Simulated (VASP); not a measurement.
# ZrAg2 (C2/m) in VASP: a series of runs

The runs below take ZrAg2 through single point, with PBEsol.

All numbers are computed with VASP 6.6.1; they aren't measurements. Logs are shortened: lines on timing, memory, paths and dates and some standing lists are left out, and cuts for length are marked.

## (1) The cell of the first run

The structure is monoclinic, space group C2/m (No. 12). Conventional cell: a = 9.536 Å, b = 3.512 Å, c = 3.512 Å, α = 90.00°, β = 111.03°, γ = 90.00°. Within 3.8 Å of Zr (site symmetry 2/m) lie 10 Ag at 2.91 to 2.93 Å and 4 Zr at 3.51 Å. Ag (site symmetry m) has 9 Ag at 2.83 to 3.51 Å and 5 Zr at 2.91 to 2.93 Å within 3.7 Å.

## (2) Single point, PBEsol (shear of c along a, cell held: +1.0 %, then relaxed in part)

INCAR

```
SYSTEM = ZrAg2
  ALGO = Fast
  EDIFF = 1E-7
  ENCUT = 520
  GGA = PS
  ISIF = 2
  ISMEAR = 0
  LASPH = .TRUE.
  LCHARG = .FALSE.
  LREAL = .FALSE.
  LWAVE = .FALSE.
  NBANDS = 43
  NELM = 60
  PREC = Accurate
  SIGMA = 0.1
```

KPOINTS

```
k-points
0
G
  10 10 4
  0 0 0
```

POSCAR

```
ZrAg2
1.0
    3.5117110299      0.0000000000      0.0000000000
    0.0000000000      3.5117110299      0.0000000000
    0.0890031113      0.0000000000      8.9003111316
Zr Ag
2 4
Direct
    0.0000000000      0.0000000000      0.0000000000
    0.5000000000      0.5000000000      0.5000000000
    0.5000000000      0.5000000000      0.1723394382
    0.0000000000      0.0000000000      0.3276605618
    0.0000000000      0.0000000000      0.6723394382
    0.5000000000      0.5000000000      0.8276605618
```

Potentials or basis: VASP PAW PBE potentials, release 64 (Zr_sv, Ag).

Started as:

```bash
cat potpaw_PBE.64/Zr_sv/POTCAR potpaw_PBE.64/Ag/POTCAR > POTCAR
mpirun -np 1 vasp_std > vasp.out
```

OUTCAR:

```text
SYSTEM = ZrAg2
   EDIFF = 1E-7
   ENCUT = 520
   GGA = PS
   ISIF = 2
   ISMEAR = 0
   LASPH = .TRUE.
   LREAL = .FALSE.
   NELM = 60
   PREC = Accurate

 ion  position               nearest neighbor table
   1  0.000  0.000  0.000-   6 2.91   6 2.91   3 2.91   3 2.91   4 2.92   5 2.92   3 2.93   6 2.93
                             3 2.93   6 2.93
   2  0.500  0.500  0.500-   4 2.91   4 2.91   5 2.91   5 2.91   6 2.92   3 2.92   4 2.93   5 2.93
                             4 2.93   5 2.93
   3  0.500  0.500  0.172-   4 2.83   4 2.83   4 2.85   4 2.85   1 2.91   1 2.91   2 2.92   1 2.93
                             1 2.93   6 3.07
   4  0.000  0.000  0.328-   3 2.83   3 2.83   3 2.85   3 2.85   2 2.91   2 2.91   1 2.92   2 2.93
                             2 2.93   5 3.07
   5  0.000  0.000  0.672-   6 2.83   6 2.83   6 2.85   6 2.85   2 2.91   2 2.91   1 2.92   2 2.93
                             2 2.93   4 3.07
   6  0.500  0.500  0.828-   5 2.83   5 2.83   5 2.85   5 2.85   1 2.91   1 2.91   2 2.92   1 2.93
                             1 2.93   3 3.07

  LATTYP: Found a simple monoclinic cell.
 ALAT       =     3.5117110299
 B/A-ratio  =     1.0000000000
 C/A-ratio  =     2.5345924139
 COS(beta)  =    -0.0099995000

  Lattice vectors:

 A1 = (   3.5117110299,   0.0000000000,   0.0000000000)
 A2 = (   0.0000000000,  -3.5117110299,   0.0000000000)
 A3 = (  -0.0890031113,   0.0000000000,  -8.9003111316)

Analysis of symmetry for initial positions (statically):
=====================================================================
 Subroutine PRICEL returns following result:

  LATTYP: Found a base centered monoclinic cell.
 ALAT       =     9.5357468368
 B/A-ratio  =     0.3682680644
 C/A-ratio  =     0.3682680644
 COS(beta)  =    -0.3589344366

  Lattice vectors:

 A1 = (  -1.7113539593,   1.7558555149,   4.4501555658)
 A2 = (  -1.7113539593,  -1.7558555149,   4.4501555658)
 A3 = (   3.5117110299,   0.0000000000,  -0.0000000000)

   2 primitive cells build up your supercell.

 Routine SETGRP: Setting up the symmetry group for a
 simple monoclinic supercell.

 Subroutine GETGRP returns: Found  4 space group operations
 (whereof  4 operations were pure point group operations)
 out of a pool of  4 trial point group operations.

The static configuration has the point symmetry C_2h.

Analysis of symmetry for dynamics (positions and initial velocities):
=====================================================================
 Subroutine PRICEL returns following result:

  LATTYP: Found a base centered monoclinic cell.
 ALAT       =     9.5357468368
 B/A-ratio  =     0.3682680644
 C/A-ratio  =     0.3682680644
 COS(beta)  =    -0.3589344366

  Lattice vectors:

 A1 = (  -1.7113539593,   1.7558555149,   4.4501555658)
 A2 = (  -1.7113539593,  -1.7558555149,   4.4501555658)
 A3 = (   3.5117110299,   0.0000000000,  -0.0000000000)

   2 primitive cells build up your supercell.

 Routine SETGRP: Setting up the symmetry group for a
 simple monoclinic supercell.

 Subroutine GETGRP returns: Found  4 space group operations
 (whereof  4 operations were pure point group operations)
 out of a pool of  4 trial point group operations.

The dynamic configuration has the point symmetry C_2h.

 Subroutine INISYM returns: Found  4 space group operations
 (whereof  4 operations are pure point group operations),
 and found     2 'primitive' translations

----------------------------------------------------------------------------------------

                                     Primitive cell

  volume of cell :      54.8798

  direct lattice vectors                    reciprocal lattice vectors
    -1.711353959  1.755855515  4.450155566     0.000000000  0.284761471  0.112355623
    -1.711353959 -1.755855515  4.450155566     0.000000000 -0.284761471  0.112355623
     3.511711030  0.000000000 -0.000000000     0.284761471  0.000000000  0.109508008

  length of vectors
     5.080909911  5.080909911  3.511711030     0.306125598  0.306125598  0.305091952

  position of ions in fractional coordinates (direct lattice)
     0.000000000  0.000000000  0.000000000
     0.672339438  0.672339438  0.672339438
     0.327660562  0.327660562  0.327660562

  ion indices of the primitive-cell ions
   primitive index   ion index
                 1           1
                 2           5
                 3           4

----------------------------------------------------------------------------------------

 KPOINTS: k-points

Automatic generation of k-mesh.
 Grid dimensions read from file:
 generate k-points for:   10   10    4

 Generating k-lattice:

  Cartesian coordinates                     Fractional coordinates (reciprocal lattice)
     0.028476147  0.000000000 -0.000284761     0.100000000  0.000000000 -0.000000000
     0.000000000  0.028476147  0.000000000     0.000000000  0.100000000  0.000000000
     0.000000000  0.000000000  0.028088906     0.000000000  0.000000000  0.250000000

  Length of vectors
     0.028477571  0.028476147  0.028088906

  Shift w.r.t. Gamma in fractional coordinates (k-lattice)
     0.000000000  0.000000000  0.000000000

 Subroutine IBZKPT returns following result:
 ===========================================

 Found    132 irreducible k-points:

 Following reciprocal coordinates:
            Coordinates               Weight
  0.000000  0.000000  0.000000      1.000000
  0.100000  0.000000  0.000000      2.000000
  0.200000  0.000000  0.000000      2.000000
  0.300000  0.000000 -0.000000      2.000000
  0.400000  0.000000 -0.000000      2.000000
  0.500000  0.000000 -0.000000      1.000000
[... 16 lines left out ...]
  0.400000  0.300000 -0.000000      4.000000
  0.500000  0.300000 -0.000000      2.000000
 [... further k-points ...]
   k-points           NKPTS =    132   k-points in BZ     NKDIM =    132   number of bands    NBANDS=     43
   number of dos      NEDOS =    301   number of ions     NIONS =      6
   total plane-waves  NPLWV =  54880
   dimension x,y,z NGX =    28 NGY =   28 NGZ =   70
   dimension x,y,z NGXF=    56 NGYF=   56 NGZF=  140
   ions per type =               2   4
   NGX,Y,Z   is equivalent  to a cutoff of  13.26, 13.26, 13.07 a.u.
   NGXF,Y,Z  is equivalent  to a cutoff of  26.51, 26.51, 26.15 a.u.
 SYSTEM =  ZrAg2
   PREC   = accura    normal or accurate (medium, high low for compatibility)
   ISTART =      0    job   : 0-new  1-cont  2-samecut
   ICHARG =      2    charge: 1-file 2-atom 10-const
   ISPIN  =      1    spin polarized calculation?
   LNONCOLLINEAR =      F non collinear calculations
   LSORBIT =      F    spin-orbit coupling
   LASPH  =      T    aspherical Exc in radial PAW
   ENCUT  =  520.0 eV  38.22 Ry    6.18 a.u.   6.53  6.53 16.55*2*pi/ulx,y,z
   NELM   =     60;   NELMIN=  2; NELMDL= -5     # of ELM steps
   EDIFF  = 0.1E-06   stopping-criterion for ELM
   LREAL  =      F    real-space projection
   EDIFFG = 0.1E-05   stopping-criterion for IOM
   NSW    =      0    number of steps for IOM
   IBRION =     -1    ionic relax: 0-MD 1-quasi-New 2-CG
   NFREE  =      0    steps in history (QN), initial steepest desc. (CG)
   ISIF   =      2    stress and relaxation
   ISYM   =      2    0-nonsym 1-usesym 2-fastsym
   POTIM  = 0.5000    time-step for ionic-motion
   TEBEG  =    0.0;   TEEND  =   0.0 temperature during run
   PSTRESS=    0.0 pullay stress
   NELECT =      68.0000    total number of electrons
   NUPDOWN=      -1.0000    fix difference up-down
   EMIN   =  10.00;   EMAX   =-10.00  energy-range for DOS
   EFERMI =   0.00;   METHOD = LEGACY
   ISMEAR =     0;   SIGMA  =   0.10  broadening in eV -4-tet -1-fermi 0-gaus
   EFERMI_NEDOS =   21; number of points for ismear=-14 and -15
   IALGO  =     68    algorithm
   IMIX   =      4    mixing-type and parameters
     AMIX     =   0.40;   BMIX     =  1.00
     AMIX_MAG =   1.60;   BMIX_MAG =  1.00
  volume/ion in A,a.u.               =      18.29       123.45
  Fermi-wavevector in a.u.,A,eV,Ry     =   1.395608  2.637317 26.500376  1.947723
  Thomas-Fermi vector in A             =   2.519044
   LORBIT       =      0    0 simple, 1 ext, 2 COOP (PROOUT), +10 PAW based schemes
   GGA     = PS    functional components
   LHFCALC =     F    Hartree Fock is set to
   AEXX    =    0.0000 exact exchange contribution
   IVDW    =     0    specifies the selected vdW correction
   LEPSILON=     F    determine dielectric tensor
   LRPA    =     F    only Hartree local field effects (RPA)
 non-spin polarized calculation
 RMM-DIIS sequential band-by-band and
 Gauss-broadening in eV      SIGMA  =   0.10
  energy-cutoff  :      520.00
  volume of cell :      109.76
 maximum number of plane-waves:      2988
 NGX is ok and might be reduce to    28
   NGX = 13   NGY = 13   NGZ = 33

 number of electron      67.9999992 magnetization

 Free energy of the ion-electron system (eV)
  ---------------------------------------------------
  ext. energy  EPLUGINS =         0.00000000
  ---------------------------------------------------
  free energy    TOTEN  =       -31.97927214 eV

  energy without entropy =      -31.96442693  energy(sigma->0) =      -31.97184954

 E-fermi :   9.5170     XC(G=0): -12.1881

 val. band max:        9.5161442090   @ k =   0.4000   0.0000  -0.0000
 cond. band min:       9.5201060474   @ k =   0.4000   0.0000   0.2500
 fundamental gap:      0.0039618384
 Fermi energy:         9.5170073570

 k-point     1 :       0.0000    0.0000    0.0000
  band No.  band energies     occupation
      1     -39.8307      2.00000
      2     -39.8299      2.00000
      3     -18.0149      2.00000
      4     -18.0020      2.00000
      5     -17.7321      2.00000
      6     -17.7319      2.00000
[... 35 lines left out ...]
     42      12.3339      0.00000
     43      14.5160      0.00000

 k-point     2 :       0.1000    0.0000    0.0000
  band No.  band energies     occupation
      1     -39.8292      2.00000
      2     -39.8285      2.00000
      3     -18.0119      2.00000
      4     -17.9997      2.00000
      5     -17.7539      2.00000
      6     -17.7523      2.00000
[... 35 lines left out ...]
     42      12.2543      0.00000
     43      13.9537      0.00000

 k-point     3 :       0.2000    0.0000    0.0000
  band No.  band energies     occupation
      1     -39.8254      2.00000
      2     -39.8247      2.00000
      3     -18.0039      2.00000
      4     -17.9937      2.00000
      5     -17.8110      2.00000
      6     -17.8094      2.00000
[... 35 lines left out ...]
     42      12.6199      0.00000
     43      13.0579      0.00000

 k-point     4 :       0.3000    0.0000   -0.0000
  band No.  band energies     occupation
      1     -39.8206      2.00000
      2     -39.8201      2.00000
      3     -17.9938      2.00000
      4     -17.9865      2.00000
      5     -17.8806      2.00000
      6     -17.8793      2.00000
[... 863 lines left out ...]
     42      13.1318      0.00000
     43      13.1957      0.00000

 k-point    23 :       0.4000    0.3000   -0.0000
  band No.  band energies     occupation
      1     -39.8070      2.00000
      2     -39.8069      2.00000
      3     -17.9720      2.00000
      4     -17.9698      2.00000
      5     -17.9181      2.00000
      6     -17.9178      2.00000
[... 35 lines left out ...]
     42      12.8368      0.00000
     43      13.1575      0.00000

 k-point    24 :       0.5000    0.3000   -0.0000
  band No.  band energies     occupation
      1     -39.8055      2.00000
      2     -39.8055      2.00000
      3     -17.9689      2.00000
      4     -17.9689      2.00000
      5     -17.9384      2.00000
      6     -17.9384      2.00000
[... 35 lines left out ...]
     42      12.7792      0.00000
     43      13.8309      0.00000

 [... further k-points ...]

------------------------ aborting loop because EDIFF is reached ----------------------------------------

  FORCE on cell =-STRESS in cart. coord.  units (eV):
  Direction    XX          YY          ZZ          XY          YZ          ZX
  --------------------------------------------------------------------------------------
  -------------------------------------------------------------------------------------
  Total       -0.1093986     -0.0976877     -0.0455787      0.0000000      0.0000000     -0.4259355
  in kB       -1.5969065     -1.4259610     -0.6653191      0.0000000      0.0000000     -6.2174414
  external PRESSURE =      -1.2293955 kB  Pullay stress =       0.0000000 kB

 VOLUME and BASIS-vectors are now :
 -----------------------------------------------------------------------------
  energy-cutoff  :      520.00
  volume of cell :      109.76
      direct lattice vectors                 reciprocal lattice vectors
     3.511711030  0.000000000  0.000000000     0.284761471  0.000000000 -0.002847615
     0.000000000  3.511711030  0.000000000     0.000000000  0.284761471  0.000000000
     0.089003111  0.000000000  8.900311132     0.000000000  0.000000000  0.112355623

 POSITION                                       TOTAL-FORCE (eV/Angst)
 -----------------------------------------------------------------------------------
      0.00000      0.00000      0.00000        -0.000000     -0.000000      0.000000
      1.80036      1.75586      4.45016        -0.000000      0.000000      0.000000
      1.77119      1.75586      1.53387         0.002028      0.000000     -0.000925
      0.02916      0.00000      2.91628        -0.002028     -0.000000      0.000925
      0.05984      0.00000      5.98403         0.002028     -0.000000     -0.000925
      1.82952      1.75586      7.36644        -0.002028      0.000000      0.000925
 -----------------------------------------------------------------------------------
    total drift:                                0.000000      0.000000      0.000000

  FREE ENERGIE OF THE ION-ELECTRON SYSTEM (eV)
  ---------------------------------------------------
  free  energy   TOTEN  =       -31.9792721429 eV

  energy  without entropy=      -31.9644269306  energy(sigma->0) =      -31.97184954
```

It took 16 min on 1 thread of Oxide Virtual Turin-like, shared host; peak memory 0.55 GiB.

Results:

```
Free energy            : -31.9793 eV
Pressure               : -0.1 GPa
Band gap on the k mesh : zero (bands 34 and 35 overlap by 0.18 eV)
```

Forces in eV/Å, atoms in the order of the input:
```
Zr   0.000  0.000  0.000
Zr   0.000  0.000  0.000
Ag   0.002  0.000 -0.001
Ag  -0.002  0.000  0.001
Ag   0.002  0.000 -0.001
Ag  -0.002  0.000  0.001
```

Levels at points of the mesh, in eV from the Fermi level:
```csv
k point,band 30,band 31,band 32,band 33,band 34,band 35,band 36,band 37,band 38,band 39
"(0.00, 0.00, 0.00)",-4.18,-3.83,-1.85,-0.24,-0.23,0.71,0.71,1.90,2.07,2.07
"(0.50, 0.00, 0.00)",-3.35,-2.34,-2.34,-0.91,-0.91,0.11,0.11,1.19,1.19,1.43
"(0.00, 0.50, 0.00)",-3.35,-2.34,-2.34,-0.91,-0.91,0.11,0.11,1.19,1.19,1.43
"(0.50, 0.50, 0.00)",-2.74,-2.15,-2.15,-0.64,-0.64,0.91,0.91,0.98,0.98,2.68
"(0.00, 0.00, 0.50)",-4.28,-2.71,-2.71,-0.24,-0.24,1.22,1.22,1.22,1.22,2.24
"(0.50, 0.00, 0.50)",-3.47,-2.39,-2.35,-0.37,-0.33,0.41,0.54,0.58,0.64,1.40
"(0.00, 0.50, 0.50)",-3.49,-2.37,-2.37,-0.36,-0.36,0.47,0.47,0.61,0.61,1.41
"(0.50, 0.50, 0.50)",-2.71,-1.63,-1.63,-1.63,-1.63,0.73,0.73,2.51,2.51,2.52
```

Caveat: the cell differs from its parent crystal (shear of c along a, cell held: +1.0 %, then relaxed in part); the PAW data sets were made with another functional, which shifts forces and pressure a little.

(Part 1 of 2 ends here.)
